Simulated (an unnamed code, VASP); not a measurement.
# BaTiO3: VASP beside the unnamed code

One calculation is typed for both programs; each brings its own data sets and cutoff. How far apart do they land? The cell is taken from a series of VASP runs on this material, whose earlier steps may have relaxed, scaled or displaced it; both programs get it as it stands.

Method: plane waves, with VASP 6.6.1 beside it; relaxation of cell and atoms at LDA, DFT+U, in the unnamed code.

## Step 1: The structure

The structure is tetragonal, space group P4mm (No. 99). The conventional cell has a = 3.990 Å, b = 3.990 Å, c = 4.023 Å, α = 90.00°, β = 90.00°, γ = 90.00°. Nearest to Ba lie 12 O at 2.80 to 2.87 Å. Nearest to Ti lie 6 O at 1.84 to 2.18 Å. O has 2 Ti at 2.00 Å and 4 Ba at 2.80 to 2.87 Å nearest. O has 2 Ti at 1.84 to 2.18 Å and 4 Ba at 2.82 Å nearest. Farther neighbours and most contacts between anions are not listed.

Coordinates:

```
Ba Ti O
1.0
     3.99048    0.00000    0.00000
     0.00000    3.99048    0.00000
     0.00000    0.00000    4.02303
Ba Ti O
1 1 3
Direct
  0.00000 0.00000 0.00000
  0.50000 0.50000 0.52200
  0.00000 0.50000 0.48800
  0.50000 0.00000 0.48800
  0.50000 0.50000 0.97900
```

## Step 2: VASP: relaxation of cell and atoms, LDA, DFT+U

The relaxed volume is the usual yardstick between codes: its relative difference is about their pressure difference at one cell divided by the bulk modulus.

Lines of VASP's logs that name or quote its potential files are left out.

Input file INCAR:

```
SYSTEM = BaTiO3
PREC = Accurate
ENCUT = 520
EDIFF = 1E-07
NELM = 100
ISMEAR = 0
SIGMA = 0.03
LREAL = .FALSE.
ALGO = Normal
GGA = CA
NBANDS = 29
ISPIN = 2
MAGMOM = 0 1 0 0 0
LDAU = .TRUE.
LDAUTYPE = 2
LDAUL = -1 2 -1
LDAUU = 0 4 0
LDAUJ = 0 0 0
LDAUPRINT = 1
LASPH = .TRUE.
LMAXMIX = 4
LORBIT = 11
LWAVE = .FALSE.
LCHARG = .FALSE.
KPAR = 8
IBRION = 2
NSW = 50
ISIF = 3
EDIFFG = -0.002
```

Input file POSCAR:

```
BaTiO3
1.0
    3.9904800000      0.0000000000      0.0000000000
    0.0000000000      3.9904800000      0.0000000000
    0.0000000000      0.0000000000      4.0230300000
Ba Ti O
1 1 3
Direct
    0.0000000000      0.0000000000      0.0000000000
    0.5000000000      0.5000000000      0.5220000000
    0.0000000000      0.5000000000      0.4880000000
    0.5000000000      0.0000000000      0.4880000000
    0.5000000000      0.5000000000      0.9790000000
```

Input file KPOINTS:

```
Automatic mesh
0
Gamma
6 6 6
0 0 0
```

PAW data sets: Ba_sv, Ti_sv and O (LDA family, release 64).

Run with:

```bash
$ mpirun -np 8 vasp_std
```

Numbers of over 12 decimals in the logs are rounded to 6 here.

Output:

```text
[banner, memory and clock lines left out]
running    8 mpi-ranks, on    1 nodes
 distrk:  each k-point on    1 cores,    8 groups
 distr:  one band on    1 cores,    1 groups

 POSCAR found type information on POSCAR BaTiO
 POSCAR found :  3 types and       5 ions
|                                                                             |
|           W    W    AA    RRRRR   N    N  II  N    N   GGGG   !!!           |
|           W    W   A  A   R    R  NN   N  II  NN   N  G    G  !!!           |
|           W    W  A    A  R    R  N N  N  II  N N  N  G       !!!           |
|           W WW W  AAAAAA  RRRRR   N  N N  II  N  N N  G  GGG   !            |
|           WW  WW  A    A  R   R   N   NN  II  N   NN  G    G                |
|           W    W  A    A  R    R  N    N  II  N    N   GGGG   !!!           |
|                                                                             |
|     For optimal performance we recommend to set                             |
|       NCORE = 2 up to number-of-cores-per-socket                            |
|     NCORE specifies how many cores store one orbital (NPAR=cpu/NCORE).      |
|     This setting can greatly improve the performance of VASP for DFT.       |
|     The default, NCORE=1 might be grossly inefficient on modern             |
|     multi-core architectures or massively parallel machines. Do your        |
|     Unfortunately you need to use the default for GW and RPA                |
|     calculations (for HF NCORE is supported but not extensively tested      |
|     yet).                                                                   |
|                                                                             |

 LDA part: xc-table for (Slater(with rela. corr.)+CA(PZ))
 , standard interpolation
 POSCAR, INCAR and KPOINTS ok, starting setup
 FFT: planning ... GRIDC
 FFT: planning ... GRID_SOFT
 FFT: planning ... GRID
 WAVECAR not read
 entering main loop
       N       E                     dE             d eps       ncg     rms          rms(c)
DAV:   1     0.426783457837E+03    0.42678E+03   -0.20418E+04  4640   0.147E+03
DAV:   2    -0.899886425326E+01   -0.43578E+03   -0.41529E+03  5297   0.418E+02
DAV:   3    -0.506987540630E+02   -0.41700E+02   -0.41315E+02  6607   0.127E+02
DAV:   4    -0.526190087622E+02   -0.19203E+01   -0.19158E+01  6877   0.233E+01
DAV:   5    -0.526749128778E+02   -0.55904E-01   -0.55897E-01  6154   0.314E+00    0.240E+01
DAV:   6    -0.414199085616E+02    0.11255E+02   -0.50526E+01  6509   0.658E+01    0.942E+00
DAV:   7    -0.414534074084E+02   -0.33499E-01   -0.69193E+00  5777   0.165E+01    0.592E+00
DAV:   8    -0.413853693441E+02    0.68038E-01   -0.12922E+00  5827   0.998E+00    0.236E+00
DAV:   9    -0.413503723307E+02    0.34997E-01   -0.19687E-01  5473   0.416E+00    0.101E+00
DAV:  10    -0.413507241426E+02   -0.35181E-03   -0.62083E-02  5543   0.160E+00    0.763E-01
DAV:  11    -0.413437101608E+02    0.70140E-02   -0.21162E-02  5693   0.139E+00    0.966E-02
DAV:  12    -0.413437452849E+02   -0.35124E-04   -0.13526E-03  5582   0.229E-01    0.547E-02
DAV:  13    -0.413437317616E+02    0.13523E-04   -0.75915E-05  5794   0.689E-02    0.261E-02
DAV:  14    -0.413437411247E+02   -0.93631E-05   -0.50422E-05  6492   0.585E-02    0.169E-02
DAV:  15    -0.413437398740E+02    0.12508E-05   -0.14927E-05  6063   0.320E-02    0.327E-03
DAV:  16    -0.413437397958E+02    0.78225E-07   -0.73753E-07  5588   0.678E-03
   1 F= -.41343740E+02 E0= -.41343740E+02  d E =-.413437E+02  mag=     0.0000
[... from here on, the cycles between the ionic steps are left out ...]
   9 F= -.41408270E+02 E0= -.41408270E+02  d E =-.237699E-02  mag=     0.0000
  10 F= -.41408270E+02 E0= -.41408270E+02  d E =-.237666E-02  mag=    -0.0000
  11 F= -.41408303E+02 E0= -.41408303E+02  d E =-.325780E-04  mag=     0.0000
  12 F= -.41408307E+02 E0= -.41408307E+02  d E =-.367860E-04  mag=     0.0000
  13 F= -.41408313E+02 E0= -.41408313E+02  d E =-.633247E-05  mag=     0.0000
  14 F= -.41408319E+02 E0= -.41408319E+02  d E =-.117367E-04  mag=     0.0000
  15 F= -.41408319E+02 E0= -.41408319E+02  d E =-.117039E-04  mag=     0.0000
  16 F= -.41408319E+02 E0= -.41408319E+02  d E =-.117907E-04  mag=     0.0000
  17 F= -.41408319E+02 E0= -.41408319E+02  d E =-.118134E-04  mag=    -0.0000
  18 F= -.41408320E+02 E0= -.41408320E+02  d E =-.110555E-05  mag=     0.0000
  19 F= -.41408320E+02 E0= -.41408320E+02  d E =-.133128E-05  mag=     0.0000
  20 F= -.41408321E+02 E0= -.41408321E+02  d E =-.748665E-06  mag=    -0.0000
 trial-energy change:   -0.000001  1 .order   -0.000001   -0.000001   -0.000001
 step:   1.5221(harm=  1.5221)  dis= 0.00038  next Energy=   -41.408321 (dE=-0.108E-05)
 bond charge predicted
       N       E                     dE             d eps       ncg     rms          rms(c)
DAV:   1    -0.414083205210E+02    0.19886E-06   -0.24029E-04  5530   0.183E-01    0.945E-03
DAV:   2    -0.414083208350E+02   -0.31407E-06   -0.18643E-05  4752   0.289E-02    0.379E-03
DAV:   3    -0.414083206634E+02    0.17167E-06   -0.16942E-06  6444   0.731E-03    0.102E-03
DAV:   4    -0.414083206726E+02   -0.92632E-08   -0.14185E-07  3440   0.224E-03
  21 F= -.41408321E+02 E0= -.41408321E+02  d E =-.709255E-06  mag=    -0.0000
 curvature:  -1.49 expect dE=-0.975E-06 dE for cont linesearch -0.159E-07
 trial: gam= 0.40458 g(F)=  0.264E-06 g(S)=  0.391E-06 ort =-0.172E-06 (trialstep = 0.961E+00)
 search vector abs. value=  0.971E-06
 reached required accuracy - stopping structural energy minimisation
```

Hardware: 8 MPI ranks of AMD EPYC 7R43 (Zen 3), shared host.

Parts of OUTCAR (step 2):

```text
ion  position               nearest neighbor table
   1  0.000  0.000  0.000-   3 2.80   4 2.80   3 2.80   4 2.80   5 2.82   5 2.82   5 2.82   5 2.82
                             3 2.87   4 2.87   4 2.87   3 2.87   2 3.41   2 3.41   2 3.41   2 3.41
   2  0.500  0.500  0.522-   5 1.84   4 2.00   3 2.00   4 2.00   3 2.00   5 2.18   1 3.41   1 3.41
                             1 3.41   1 3.41   1 3.52   1 3.52   1 3.52   1 3.52
   3  0.000  0.500  0.488-   2 2.00   2 2.00   1 2.80   1 2.80   1 2.87   1 2.87
   4  0.500  0.000  0.488-   2 2.00   2 2.00   1 2.80   1 2.80   1 2.87   1 2.87
   5  0.500  0.500  0.979-   2 1.84   2 2.18   1 2.82   1 2.82   1 2.82   1 2.82

  LATTYP: Found a simple tetragonal cell.
 ALAT       =     3.9904800000
 C/A-ratio  =     1.0081569135

 Subroutine GETGRP returns: Found  8 space group operations
 (whereof  8 operations were pure point group operations)

The static configuration has the point symmetry C_4v.

 Found     40 irreducible k-points:

   k-points           NKPTS =     40   k-points in BZ     NKDIM =     40   number of bands    NBANDS=     29

   dimension x,y,z NGX =    30 NGY =   30 NGZ =   30
   dimension x,y,z NGXF=    60 NGYF=   60 NGZF=   60

   ENCUT  =  520.0 eV  38.22 Ry    6.18 a.u.   7.42  7.42  7.48*2*pi/ulx,y,z

   NELECT =      40.0000    total number of electrons

 k-points in reciprocal lattice and weights: Automatic mesh
   0.00000000  0.00000000  0.00000000       0.005
   0.16666667  0.00000000  0.00000000       0.019
   0.33333333  0.00000000  0.00000000       0.019
   0.50000000  0.00000000  0.00000000       0.009
   0.16666667  0.16666667  0.00000000       0.019
   0.33333333  0.16666667  0.00000000       0.037
   0.50000000  0.16666667  0.00000000       0.019
   0.33333333  0.33333333  0.00000000       0.019
   0.50000000  0.33333333  0.00000000       0.019
[...]
0.50000000  0.33333333  0.50000000       0.019
   0.50000000  0.50000000  0.50000000       0.005

atom =   2  type =  2  l = 2

 onsite density matrix

spin component  1

  0.1081  0.0000  0.0000 -0.0000 -0.0000
  0.0000  0.1082 -0.0000 -0.0000  0.0000
  0.0000 -0.0000  0.2431  0.0000  0.0000
 -0.0000 -0.0000  0.0000  0.1082  0.0000
 -0.0000  0.0000  0.0000  0.0000  0.2430

spin component  2

  0.1081  0.0000 -0.0000 -0.0000 -0.0000
  0.0000  0.1082 -0.0000  0.0000  0.0000
 -0.0000 -0.0000  0.2431  0.0000  0.0000
 -0.0000  0.0000  0.0000  0.1082 -0.0000
 -0.0000  0.0000  0.0000 -0.0000  0.2430

 occupancies and eigenvectors

  o =  0.1081  v =  1.0000  0.0000  0.0000  0.0000  0.0000  0.0000  0.0000  0.0000  0.0000  0.0000      0.0000  0.0000  0.0000  0.0000  0.0000  0.0000  0.0000  0.0000  0.0000  0.0000
  o =  0.1081  v =  0.0000  0.0000  0.0000  0.0000  0.0000  1.0000  0.0000  0.0000  0.0000  0.0000      0.0000  0.0000  0.0000  0.0000  0.0000  0.0000  0.0000  0.0000  0.0000  0.0000
  o =  0.1082  v =  0.0000  0.0000  0.0000  0.0000  0.0000  0.0000 -0.6127  0.0000  0.7903  0.0000      0.0000  0.0000  0.0000  0.0000  0.0000  0.0000  0.0000  0.0000  0.0000  0.0000
  o =  0.1082  v =  0.0000  0.0000  0.0000  0.0000  0.0000  0.0000 -0.7903  0.0000 -0.6127  0.0000      0.0000  0.0000  0.0000  0.0000  0.0000  0.0000  0.0000  0.0000  0.0000  0.0000
  o =  0.1082  v =  0.0000  0.9993  0.0000  0.0365  0.0000  0.0000  0.0000  0.0000  0.0000  0.0000      0.0000  0.0000  0.0000  0.0000  0.0000  0.0000  0.0000  0.0000  0.0000  0.0000
  o =  0.1082  v =  0.0000 -0.0365  0.0000  0.9993  0.0000  0.0000  0.0000  0.0000  0.0000  0.0000      0.0000  0.0000  0.0000  0.0000  0.0000  0.0000  0.0000  0.0000  0.0000  0.0000
  o =  0.2430  v =  0.0000  0.0000  0.0000  0.0000 -1.0000  0.0000  0.0000  0.0000  0.0000  0.0000      0.0000  0.0000  0.0000  0.0000  0.0000  0.0000  0.0000  0.0000  0.0000  0.0000
  o =  0.2430  v =  0.0000  0.0000  0.0000  0.0000  0.0000  0.0000 -0.0000 -0.0000  0.0000 -1.0000      0.0000  0.0000  0.0000  0.0000  0.0000  0.0000  0.0000  0.0000  0.0000  0.0000
  o =  0.2431  v =  0.0000  0.0000  0.0000  0.0000  0.0000  0.0000 -0.0000 -1.0000 -0.0000  0.0000      0.0000  0.0000  0.0000  0.0000  0.0000  0.0000  0.0000  0.0000  0.0000  0.0000
  o =  0.2431  v =  0.0000  0.0000 -1.0000 -0.0000 -0.0000  0.0000  0.0000  0.0000  0.0000  0.0000      0.0000  0.0000  0.0000  0.0000  0.0000  0.0000  0.0000  0.0000  0.0000  0.0000

 average (electrostatic) potential at core
       1 -31.8097       2 -77.8685       3 -70.5022       4 -70.5022       5 -70.5027

 E-fermi :   4.1087

 spin component 1
 k-point     1 :       0.0000    0.0000    0.0000
  band No.  band energies     occupation
    ...
     16       2.6636      1.00000
     17       2.6639      1.00000
     18       3.6589      1.00000
     19       3.6589      1.00000
     20       3.6590      1.00000
     21       5.9777      0.00000
     22       5.9778      0.00000
     23       5.9778      0.00000
     24       7.9322      0.00000
     25       7.9326      0.00000
    ...

 k-point     2 :       0.1667    0.0000    0.0000
  band No.  band energies     occupation
    ...
     16       2.3929      1.00000
     17       2.4019      1.00000
     18       3.0281      1.00000
     19       3.4729      1.00000
     20       3.4730      1.00000
     21       6.0266      0.00000
     22       6.5046      0.00000
     23       6.5046      0.00000
     24       7.9375      0.00000
     25       8.6025      0.00000
    ...

 k-point     3 :       0.3333    0.0000    0.0000
  band No.  band energies     occupation
    ...
     16       2.0953      1.00000
     17       2.0953      1.00000
     18       2.1343      1.00000
     19       3.1665      1.00000
     20       3.1665      1.00000
     21       6.1288      0.00000
     22       7.3950      0.00000
     23       7.3950      0.00000
     24       7.9429      0.00000
     25       9.5507      0.00000
    ...

 k-point     4 :       0.5000    0.0000    0.0000
  band No.  band energies     occupation
    ...
     16       1.7750      1.00000
     17       2.0266      1.00000
     18       2.0267      1.00000
     19       3.0273      1.00000
     20       3.0275      1.00000
     21       6.1824      0.00000
     22       7.8063      0.00000
     23       7.8064      0.00000
     24       7.9450      0.00000
     25       9.9253      0.00000
    ...

 k-point     5 :       0.1667    0.1667    0.0000
  band No.  band energies     occupation
    ...
     16       2.1234      1.00000
     17       2.6366      1.00000
     18       2.6908      1.00000
     19       3.2473      1.00000
     20       3.3552      1.00000
     21       6.4749      0.00000
     22       6.5966      0.00000
     23       6.7708      0.00000
     24       8.2609      0.00000
     25       8.9954      0.00000
    ...

 k-point     6 :       0.3333    0.1667    0.0000
  band No.  band energies     occupation
    ...
     16       1.8206      1.00000
     17       2.1863      1.00000
     18       2.6642      1.00000
     19       2.8786      1.00000
     20       3.1491      1.00000
     21       6.6002      0.00000
     22       7.4096      0.00000
     23       7.4547      0.00000
     24       8.3600      0.00000
     25       9.9128      0.00000
    ...

  Total        0.0002438      0.0002438      0.0063587      0.0000000      0.0000000      0.0000000
  in kB        0.0062157      0.0062157      0.1621208      0.0000000      0.0000000      0.0000000
  external PRESSURE =       0.0581841 kB  Pullay stress =       0.0000000 kB

  energy-cutoff  :      520.00
  volume of cell :       62.84
      direct lattice vectors                 reciprocal lattice vectors
     3.975803587  0.000000000  0.000000000     0.251521479  0.000000000  0.000000000
     0.000000000  3.975803587 -0.000000000     0.000000000  0.251521479  0.000000000
     0.000000000 -0.000000000  3.975468488     0.000000000  0.000000000  0.251542681

 POSITION                                       TOTAL-FORCE (eV/Angst)
 -----------------------------------------------------------------------------------
      0.00000     -0.00000      3.95728         0.000000      0.000000     -0.000902
      1.98790      1.98790      1.96934         0.000000     -0.000000      0.000945
      0.00000      1.98790      1.96939         0.000000     -0.000000      0.000778
      1.98790     -0.00000      1.96939         0.000000     -0.000000      0.000778
      1.98790      1.98790      3.95729         0.000000      0.000000     -0.001599
 -----------------------------------------------------------------------------------
    total drift:                                0.000000      0.000000     -0.000835

  FREE ENERGIE OF THE ION-ELECTRON SYSTEM (eV)
  ---------------------------------------------------
  free  energy   TOTEN  =       -41.4083206726 eV

  energy  without entropy=      -41.4083206726  energy(sigma->0) =      -41.40832067

 reached required accuracy - stopping structural energy minimisation

 total charge
# of ion       s       p       d       tot
------------------------------------------
    1        2.007   5.641   0.358   8.006
    2        2.229   6.305   1.594  10.128
    3        1.551   3.473   0.000   5.024
    4        1.551   3.473   0.000   5.024
    5        1.551   3.473   0.000   5.024
--------------------------------------------------
tot          8.888  22.366   1.952  33.206

 magnetization (x)
# of ion       s       p       d       tot
------------------------------------------
    1        0.000   0.000  -0.000  -0.000
    2       -0.000   0.000  -0.000  -0.000
    3        0.000  -0.000   0.000  -0.000
    4        0.000  -0.000   0.000  -0.000
    5        0.000   0.000   0.000   0.000
--------------------------------------------------
tot          0.000   0.000  -0.000   0.000

[... 1 further part left out ...]
```

CONTCAR:

```
BaTiO3
   1.00000000000000
     3.9758035874602649    0.0000000000000000    0.0000000000000000
     0.0000000000000000    3.9758035874602649   -0.0000000000000000
     0.0000000000000000   -0.0000000000000000    3.9754684880254572
  Ba              Ti              O
     1     1     3
Direct
     0.0000000000000000    0.0000000000000000    0.9954254853870883
     0.5000000000000000    0.5000000000000000    0.4953735368286336
     0.0000000000000000    0.5000000000000000    0.4953864911489539
     0.5000000000000000    0.0000000000000000    0.4953864911489539
     0.5000000000000000    0.5000000000000000    0.9954279954863665
```

(Part 1 of 2 ends here.)

[Lines on the potential files, build, host, timing and source positions are cut from VASP's logs without a mark.]

[Logs are printed without paths, hosts, clocks, repeated set-up lines and the standing remarks that a program may print on its own settings, such as how far it seeks lower states.]

[Hosts, paths, dates, database ids (printed as entryN), source tags and the programs' standing remarks are cut or masked in the printed files.]
